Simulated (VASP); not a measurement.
# GdAl (Pm-3m) in VASP: further runs

The runs below take GdAl through single point, with r2SCAN.

All numbers are computed with VASP 6.6.1; they aren't measurements. Logs are shortened: lines on timing, memory, paths and dates and some standing lists are left out, and cuts for length are marked.

## 1. The cell of the first run

The structure is cubic, space group Pm-3m (No. 221). The conventional cell has a = 3.579 Å, b = 3.579 Å, c = 3.579 Å, α = 90.00°, β = 90.00°, γ = 90.00°. Gd (site symmetry m-3m) has 8 Al at 3.10 Å and 6 Gd at 3.58 Å within 4.1 Å. Within 4.1 Å of Al (site symmetry m-3m) lie 8 Gd at 3.10 Å and 6 Al at 3.58 Å.

## 2. Single point, r2SCAN, collinear spin, ferromagnetic start (22.92 Å³/atom)

Contents of POSCAR:

```
GdAl
1.0
    3.5789315771      0.0000000000      0.0000000000
    0.0000000000      3.5789315771      0.0000000000
    0.0000000000      0.0000000000      3.5789315771
Gd Al
1 1
Direct
    0.0000000000      0.0000000000      0.0000000000
    0.5000000000      0.5000000000      0.5000000000
```

Contents of INCAR.step1:

```
PREC     = Accurate       # precision mode
ENCUT    = 520            # plane-wave cutoff, eV
ISMEAR   = -1             # smearing method
SIGMA    = 0.05           # smearing width, eV
LREAL    = F              # projectors in reciprocal space
LASPH    = T              # aspherical terms in the spheres
NELM     = 150            # most SCF steps
ISPIN    = 2              # spin polarisation
MAGMOM   = 7 0            # initial moments
LMAXMIX  = 6              # l up to which the mixer works
NBANDS   = 22             # bands
GGA      = PE             # functional
ALGO     = Normal         # electronic algorithm
EDIFF    = 1E-4           # SCF threshold, eV
LWAVE    = T              # write WAVECAR
LCHARG   = F              # write CHGCAR
```

Contents of INCAR.step2:

```
PREC     = Accurate       # precision mode
ENCUT    = 520            # plane-wave cutoff, eV
EDIFF    = 1E-6           # SCF threshold, eV
ISMEAR   = -1             # smearing method
SIGMA    = 0.05           # smearing width, eV
LREAL    = F              # projectors in reciprocal space
LASPH    = T              # aspherical terms in the spheres
NELM     = 150            # most SCF steps
ALGO     = Normal         # electronic algorithm
ISIF     = 2              # what is computed and relaxed
LWAVE    = F              # write WAVECAR
LCHARG   = F              # write CHGCAR
ISPIN    = 2              # spin polarisation
MAGMOM   = 7 0            # initial moments
LORBIT   = 11             # projections on sites
LMAXMIX  = 6              # l up to which the mixer works
METAGGA  = R2SCAN         # meta-GGA
LMIXTAU  = T            
NBANDS   = 22             # bands
ISTART   = 1
```

Contents of KPOINTS:

```
regular mesh
0
Gamma
  9 9 9
```

Potentials or basis: VASP PAW PBE potentials, release 64 (Gd, Al).

On the command line:

```bash
cat potpaw_PBE.64/Gd/POTCAR potpaw_PBE.64/Al/POTCAR > POTCAR
cp INCAR.step1 INCAR
mpirun -np 1 vasp_std > vasp.out
cp INCAR.step2 INCAR
mpirun -np 1 vasp_std > vasp.out
```

OUTCAR:

```text
PREC = Accurate
   ENCUT = 520
   EDIFF = 1E-6
   ISMEAR = -1
   LREAL = F
   LASPH = T
   NELM = 150
   ISIF = 2
   ISPIN = 2
   LORBIT = 11
   METAGGA = R2SCAN
   ISTART = 1

 ion  position               nearest neighbor table
   1  0.000  0.000  0.000-   2 3.10   2 3.10   2 3.10   2 3.10   2 3.10   2 3.10   2 3.10   2 3.10

   2  0.500  0.500  0.500-   1 3.10   1 3.10   1 3.10   1 3.10   1 3.10   1 3.10   1 3.10   1 3.10

  LATTYP: Found a simple cubic cell.
 ALAT       =     3.5789315771

  Lattice vectors:

 A1 = (   3.5789315771,   0.0000000000,   0.0000000000)
 A2 = (   0.0000000000,   3.5789315771,   0.0000000000)
 A3 = (   0.0000000000,   0.0000000000,   3.5789315771)

Analysis of symmetry for initial positions (statically):
=====================================================================
 Subroutine PRICEL returns:
 Original cell was already a primitive cell.

 Routine SETGRP: Setting up the symmetry group for a
 simple cubic supercell.

 Subroutine GETGRP returns: Found 48 space group operations
 (whereof 48 operations were pure point group operations)
 out of a pool of 48 trial point group operations.

The static configuration has the point symmetry O_h .

Analysis of symmetry for dynamics (positions and initial velocities):
=====================================================================
 Subroutine PRICEL returns:
 Original cell was already a primitive cell.

 Routine SETGRP: Setting up the symmetry group for a
 simple cubic supercell.

 Subroutine GETGRP returns: Found 48 space group operations
 (whereof 48 operations were pure point group operations)
 out of a pool of 48 trial point group operations.

The dynamic configuration has the point symmetry O_h .

Analysis of structural, dynamic, and magnetic symmetry:
=====================================================================
 Subroutine PRICEL returns:
 Original cell was already a primitive cell.

 Routine SETGRP: Setting up the symmetry group for a
 simple cubic supercell.

 Subroutine GETGRP returns: Found 48 space group operations
 (whereof 48 operations were pure point group operations)
 out of a pool of 48 trial point group operations.

The overall configuration has the point symmetry O_h .

 Subroutine INISYM returns: Found 48 space group operations
 (whereof 48 operations are pure point group operations),
 and found     1 'primitive' translations

----------------------------------------------------------------------------------------

                                     Primitive cell

  volume of cell :      45.8416

  direct lattice vectors                    reciprocal lattice vectors
     3.578931577  0.000000000  0.000000000     0.279412998  0.000000000  0.000000000
     0.000000000  3.578931577  0.000000000     0.000000000  0.279412998  0.000000000
     0.000000000  0.000000000  3.578931577     0.000000000  0.000000000  0.279412998

  length of vectors
     3.578931577  3.578931577  3.578931577     0.279412998  0.279412998  0.279412998

  position of ions in fractional coordinates (direct lattice)
     0.000000000  0.000000000  0.000000000
     0.500000000  0.500000000  0.500000000

  ion indices of the primitive-cell ions
   primitive index   ion index
                 1           1
                 2           2

----------------------------------------------------------------------------------------

 KPOINTS: regular mesh

Automatic generation of k-mesh.
 Grid dimensions read from file:
 generate k-points for:    9    9    9

 Generating k-lattice:

  Cartesian coordinates                     Fractional coordinates (reciprocal lattice)
     0.031045889  0.000000000  0.000000000     0.111111111  0.000000000  0.000000000
     0.000000000  0.031045889  0.000000000     0.000000000  0.111111111  0.000000000
     0.000000000  0.000000000  0.031045889     0.000000000  0.000000000  0.111111111

  Length of vectors
     0.031045889  0.031045889  0.031045889

  Shift w.r.t. Gamma in fractional coordinates (k-lattice)
     0.000000000  0.000000000  0.000000000

 Subroutine IBZKPT returns following result:
 ===========================================

 Found     35 irreducible k-points:

 Following reciprocal coordinates:
            Coordinates               Weight
  0.000000  0.000000  0.000000      1.000000
  0.111111  0.000000  0.000000      6.000000
  0.222222  0.000000  0.000000      6.000000
  0.333333  0.000000  0.000000      6.000000
  0.444444  0.000000  0.000000      6.000000
  0.111111  0.111111  0.000000     12.000000
[... 16 lines left out ...]
  0.333333  0.333333  0.111111     24.000000
  0.444444  0.333333  0.111111     48.000000
 [... further k-points ...]
   k-points           NKPTS =     35   k-points in BZ     NKDIM =     35   number of bands    NBANDS=     22
   number of dos      NEDOS =    301   number of ions     NIONS =      2
   total plane-waves  NPLWV =  21952
   dimension x,y,z NGX =    28 NGY =   28 NGZ =   28
[... 47 lines left out ...]
  volume of cell :       45.84
 maximum number of plane-waves:      1253
 NGX is ok and might be reduce to    28
   NGX = 13   NGY = 13   NGZ = 13

 number of electron      20.9999998 magnetization       7.1383283

 Free energy of the ion-electron system (eV)
  ---------------------------------------------------
  ext. energy  EPLUGINS =         0.00000000
  ---------------------------------------------------
  free energy    TOTEN  =       -48.55601350 eV

  energy without entropy =      -48.55124988  energy(sigma->0) =      -48.55363169

 E-fermi :   5.1224     XC(G=0): -11.1210

 val. band max:        5.1170991453   @ k =   0.4444   0.1111   0.1111
 cond. band min:       5.1702756229   @ k =   0.2222   0.0000   0.0000
 fundamental gap:      0.0531764776
 Fermi energy:         5.1224257218

 spin component 1

 k-point     1 :       0.0000    0.0000    0.0000
  band No.  band energies     occupation
      1     -41.8085      1.00000
      2     -18.3463      1.00000
      3     -18.3463      1.00000
      4     -18.3463      1.00000
      5      -3.1738      1.00000
      6      -0.2775      1.00000
[... 14 lines left out ...]
     21      14.0852      0.00000
     22      15.1750      0.00000

 k-point     2 :       0.1111    0.0000    0.0000
  band No.  band energies     occupation
      1     -41.8056      1.00000
      2     -18.4020      1.00000
      3     -18.3413      1.00000
      4     -18.3413      1.00000
      5      -2.9748      1.00000
      6      -0.2831      1.00000
[... 14 lines left out ...]
     21      14.2933      0.00000
     22      14.5278      0.00000
[... 523 lines left out ...]
     21      13.7172      0.00000
     22      15.7161      0.00000

 k-point    24 :       0.4444    0.3333    0.1111
  band No.  band energies     occupation
      1     -41.7630      1.00000
      2     -18.7261      1.00000
      3     -18.6201      1.00000
      4     -18.3237      1.00000
      5      -0.4073      1.00000
      6      -0.3101      1.00000
[... 14 lines left out ...]
     21      13.5673      0.00000
     22      14.8425      0.00000

 [... further k-points ...]

 spin component 2

 k-point     1 :       0.0000    0.0000    0.0000
  band No.  band energies     occupation
      1     -38.0306      1.00000
      2     -15.7185      1.00000
      3     -15.7185      1.00000
      4     -15.7185      1.00000
      5      -2.9598      1.00000
      6       4.7602      0.99929
[... 14 lines left out ...]
     21      15.1094      0.00000
     22      15.6516      0.00000

 k-point     2 :       0.1111    0.0000    0.0000
  band No.  band energies     occupation
      1     -38.0267      1.00000
      2     -15.7912      1.00000
      3     -15.7116      1.00000
      4     -15.7116      1.00000
      5      -2.7527      1.00000
      6       4.6178      0.99996
[... 14 lines left out ...]
     21      14.7880      0.00000
     22      15.4235      0.00000
[... 523 lines left out ...]
     21      14.6864      0.00000
     22      16.1220      0.00000

 k-point    24 :       0.4444    0.3333    0.1111
  band No.  band energies     occupation
      1     -37.9704      1.00000
      2     -16.1917      1.00000
      3     -16.0558      1.00000
      4     -15.6813      1.00000
      5      -0.0503      1.00000
      6       2.9274      1.00000
[... 14 lines left out ...]
     21      14.3935      0.00000
     22      15.4016      0.00000

 [... further k-points ...]

------------------------ aborting loop because EDIFF is reached ----------------------------------------

  FORCE on cell =-STRESS in cart. coord.  units (eV):
  Direction    XX          YY          ZZ          XY          YZ          ZX
  --------------------------------------------------------------------------------------
  -------------------------------------------------------------------------------------
  Total        0.7826809      0.7826809      0.7826809     -0.0000000     -0.0000000      0.0000000
  in kB       27.3549017     27.3549017     27.3549017     -0.0000000     -0.0000000      0.0000000
  external PRESSURE =      27.3549017 kB  Pullay stress =       0.0000000 kB

 VOLUME and BASIS-vectors are now :
 -----------------------------------------------------------------------------
  energy-cutoff  :      520.00
  volume of cell :       45.84
      direct lattice vectors                 reciprocal lattice vectors
     3.578931577  0.000000000  0.000000000     0.279412998  0.000000000  0.000000000
     0.000000000  3.578931577  0.000000000     0.000000000  0.279412998  0.000000000
     0.000000000  0.000000000  3.578931577     0.000000000  0.000000000  0.279412998

 POSITION                                       TOTAL-FORCE (eV/Angst)
 -----------------------------------------------------------------------------------
      0.00000      0.00000      0.00000         0.000000      0.000000      0.000000
      1.78947      1.78947      1.78947         0.000000      0.000000      0.000000
 -----------------------------------------------------------------------------------
    total drift:                               -0.000000     -0.000000     -0.000000

  FREE ENERGIE OF THE ION-ELECTRON SYSTEM (eV)
  ---------------------------------------------------
  free  energy   TOTEN  =       -48.5560135024 eV

  energy  without entropy=      -48.5512498774  energy(sigma->0) =      -48.55363169

 total charge

# of ion       s       p       d       f       tot
--------------------------------------------------
    1        2.049   5.632   0.618   6.957  15.256
    2        0.456   0.371   0.000   0.000   0.827
--------------------------------------------------
tot          2.505   6.003   0.618   6.957  16.083

 magnetization (x)

# of ion       s       p       d       f       tot
--------------------------------------------------
    1       -0.003  -0.128   0.130   6.851   6.850
    2       -0.026  -0.027   0.000   0.000  -0.052
--------------------------------------------------
tot         -0.029  -0.155   0.130   6.851   6.798
```

It took 3.3 min on 1 thread of AMD EPYC 9R45 (Zen 5), shared host; peak memory 0.2 GiB.

What came out:

| Quantity | Value |
| --- | --- |
| Free energy | -48.5560 eV |
| Pressure | 2.7 GPa |
| Net moment | 7.14 μB per cell |
| Site moments | Gd +6.85; Al -0.05 μB |
| Valence electrons inside the program's atomic spheres | Gd 15.26; Al 0.83 |

Levels at points of the mesh, in eV from the Fermi level:
Spin up:
| k point | band 12 | band 13 | band 14 | band 15 | band 16 | band 17 |
| --- | --- | --- | --- | --- | --- | --- |
| (0.00, 0.00, 0.00) | -5.35 | -1.33 | -1.33 | 3.69 | 3.69 | 3.69 |
Spin down:
| k point | band 5 | band 6 | band 7 | band 8 | band 9 | band 10 |
| --- | --- | --- | --- | --- | --- | --- |
| (0.00, 0.00, 0.00) | -8.08 | -0.36 | -0.36 | 1.44 | 1.44 | 1.44 |

Caveat: the PAW data sets were made with another functional, which shifts forces and pressure a little; spin-orbit coupling is left out, which moves the levels of the heavy elements; semilocal functionals describe open f shells poorly, which spoils levels, moments and volumes. The state reached can hang on the start; a lower one may exist.

## 3. Single point, r2SCAN, collinear spin, ferromagnetic start

This run uses another cell than the first one, of 23.88 Å³/atom.

Contents of POSCAR:

```
GdAl
1.0
    3.6279641300      0.0000000000      0.0000000000
    0.0000000000      3.6279641300      0.0000000000
    0.0000000000      0.0000000000      3.6279641300
Gd Al
1 1
Direct
    0.0000000000      0.0000000000      0.0000000000
    0.5000000000      0.5000000000      0.5000000000
```

Contents of INCAR.step1:

```
SYSTEM = GdAl
ALGO     = Normal         ! electronic algorithm
EDIFF    = 1E-4           ! SCF threshold, eV
ENCUT    = 520            ! plane-wave cutoff, eV
GGA      = PE             ! functional
ISMEAR   = -1             ! smearing method
ISPIN    = 2              ! spin polarisation
LASPH    = .TRUE.         ! aspherical terms in the spheres
LCHARG   = .FALSE.        ! write CHGCAR
LMAXMIX  = 6              ! l up to which the mixer works
LREAL    = .FALSE.        ! projectors in reciprocal space
LWAVE    = .TRUE.         ! write WAVECAR
MAGMOM   = 7 0            ! initial moments
NBANDS   = 22             ! bands
NELM     = 150            ! most SCF steps
PREC     = Accurate       ! precision mode
SIGMA    = 0.05           ! smearing width, eV
```

Contents of INCAR.step2:

```
SYSTEM = GdAl
ALGO     = Normal         ! electronic algorithm
EDIFF    = 1E-6           ! SCF threshold, eV
ENCUT    = 520            ! plane-wave cutoff, eV
ISIF     = 2              ! what is computed and relaxed
ISMEAR   = -1             ! smearing method
ISPIN    = 2              ! spin polarisation
ISTART   = 1            
LASPH    = .TRUE.         ! aspherical terms in the spheres
LCHARG   = .TRUE.         ! write CHGCAR
LELF     = .TRUE.         ! ELF
LMAXMIX  = 6              ! l up to which the mixer works
LMIXTAU  = .TRUE.       
LORBIT   = 11             ! projections on sites
LREAL    = .FALSE.        ! projectors in reciprocal space
LVHAR    = .TRUE.       
LWAVE    = .FALSE.        ! write WAVECAR
MAGMOM   = 7 0            ! initial moments
METAGGA  = R2SCAN         ! meta-GGA
NBANDS   = 22             ! bands
NELM     = 150            ! most SCF steps
PREC     = Accurate       ! precision mode
SIGMA    = 0.05           ! smearing width, eV
```

Contents of KPOINTS:

```
k-points
0
G
  9 9 9
  0 0 0
```

Potentials or basis: VASP PAW PBE potentials, release 64 (Gd, Al).

On the command line:

```bash
cat potpaw_PBE.64/Gd/POTCAR potpaw_PBE.64/Al/POTCAR > POTCAR
cp INCAR.step1 INCAR
mpirun -np 1 vasp_std > vasp.out
cp INCAR.step2 INCAR
mpirun -np 1 vasp_std > vasp.out
```

Run time: 3.5 min. Hardware: 1 thread of AMD EPYC 9R45 (Zen 5), shared host; peak memory 0.2 GiB.

Results (log left out):

| Property | Result |
| --- | --- |
| Free energy | -48.5722 eV |
| Pressure | 0.0 GPa |
| Net moment | 7.15 μB per cell |
| Site moments | Gd +6.86; Al -0.05 μB |
| Valence electrons inside the program's atomic spheres | Gd 15.23; Al 0.81 |

Levels at points of the mesh, in eV from the Fermi level:
Spin up:
```
           k point  band 12  band 13  band 14  band 15  band 16  band 17
(0.00, 0.00, 0.00)    -5.49    -1.27    -1.27     3.49     3.49     3.49
```
Spin down:
```tsv
k point	band 4	band 5	band 6	band 7	band 8	band 9	band 10	band 11
(0.00, 0.00, 0.00)	-20.97	-7.98	-0.28	-0.28	1.33	1.33	1.33	1.54
```

Caveat: the PAW data sets were made with another functional, which shifts forces and pressure a little; spin-orbit coupling is left out, which moves the levels of the heavy elements; semilocal functionals describe open f shells poorly, which spoils levels, moments and volumes. The state reached can hang on the start; a lower one may exist.

## 4. Single point, r2SCAN, collinear spin, ferromagnetic start (24.83 Å³/atom)

This run uses another cell than the first one, of 24.83 Å³/atom.

Contents of POSCAR:

```
GdAl
1.0
    3.6757059750      0.0000000000      0.0000000000
    0.0000000000      3.6757059750      0.0000000000
    0.0000000000      0.0000000000      3.6757059750
Gd Al
1 1
Direct
    0.0000000000      0.0000000000      0.0000000000
    0.5000000000      0.5000000000      0.5000000000
```

Contents of INCAR.step1:

```
SYSTEM = GdAl
PREC = Accurate
ENCUT = 520
ISMEAR = -1
SIGMA = 0.05
LREAL = .False.
LASPH = .True.
NELM = 150
ISPIN = 2
MAGMOM = 7 0
LMAXMIX = 6
NBANDS = 22
GGA = PE
ALGO = Normal
EDIFF = 1E-4
LWAVE = .True.
LCHARG = .False.
```

Contents of INCAR.step2:

```
SYSTEM = GdAl
PREC = Accurate
ENCUT = 520
EDIFF = 1E-7
ISMEAR = -1
SIGMA = 0.05
LREAL = .False.
LASPH = .True.
NELM = 150
ALGO = Normal
ISIF = 2
LWAVE = .False.
LCHARG = .True.
ISPIN = 2
MAGMOM = 7 0
LORBIT = 11
LMAXMIX = 6
METAGGA = R2SCAN
LMIXTAU = .True.
LELF = .True.
LVHAR = .True.
NBANDS = 22
ISTART = 1
```

Contents of KPOINTS:

```
Automatic mesh
0
Gamma
  9 9 9
  0 0 0
```

On the command line:

```bash
cat potpaw_PBE.64/Gd/POTCAR potpaw_PBE.64/Al/POTCAR > POTCAR
cp INCAR.step1 INCAR
mpirun -np 1 vasp_std > vasp.out
cp INCAR.step2 INCAR
mpirun -np 1 vasp_std > vasp.out
```

Run time: 3.9 min. Hardware: 1 thread of AMD EPYC 9R45 (Zen 5), shared host; peak memory 0.2 GiB.

The run converged. Its results:

- Free energy: -48.5582 eV
- Pressure: -2.3 GPa
- Net moment: 7.16 μB per cell
- Site moments: Gd +6.86; Al -0.05 μB
- Valence electrons inside the program's atomic spheres: Gd 15.21; Al 0.80

Levels at points of the mesh, in eV from the Fermi level:
Spin up:
| k point | band 12 | band 13 | band 14 | band 15 | band 16 | band 17 |
| --- | --- | --- | --- | --- | --- | --- |
| (0.00, 0.00, 0.00) | -5.61 | -1.21 | -1.21 | 3.32 | 3.32 | 3.32 |
Spin down:
| k point | band 4 | band 5 | band 6 | band 7 | band 8 | band 9 | band 10 | band 11 |
| --- | --- | --- | --- | --- | --- | --- | --- | --- |
| (0.00, 0.00, 0.00) | -21.09 | -7.87 | -0.20 | -0.20 | 1.23 | 1.23 | 1.23 | 1.43 |

Caveat: the PAW data sets were made with another functional, which shifts forces and pressure a little; spin-orbit coupling is left out, which moves the levels of the heavy elements; semilocal functionals describe open f shells poorly, which spoils levels, moments and volumes. The state reached can hang on the start; a lower one may exist.

## 5. Overview

| cell | gap on the mesh (eV) | pressure (GPa) | moment (μB) |
| --- | --- | --- | --- |
| a = 3.579 Å, 2 atoms | none | 2.7 | 7.14 |
| a = 3.628 Å, 2 atoms | none | 0.0 | 7.15 |
| a = 3.676 Å, 2 atoms | none | -2.3 | 7.16 |

Alike in all rows: task single point; level r2SCAN; potentials or basis VASP PAW PBE potentials, release 64 (Gd, Al); spin collinear, ferromagnetic start; k mesh 9 × 9 × 9; cutoff (eV) 520; smearing fermi-dirac 0.05 eV.

Caveats: the PAW data sets were made with another functional, which shifts forces and pressure a little; spin-orbit coupling is left out, which moves the levels of the heavy elements; semilocal functionals describe open f shells poorly, which spoils levels, moments and volumes.

Total energies depend on the potentials used, so only differences within one code and one set of settings carry meaning.

The gap in the log of VASP goes by the Fermi energy; the results here count the filled bands.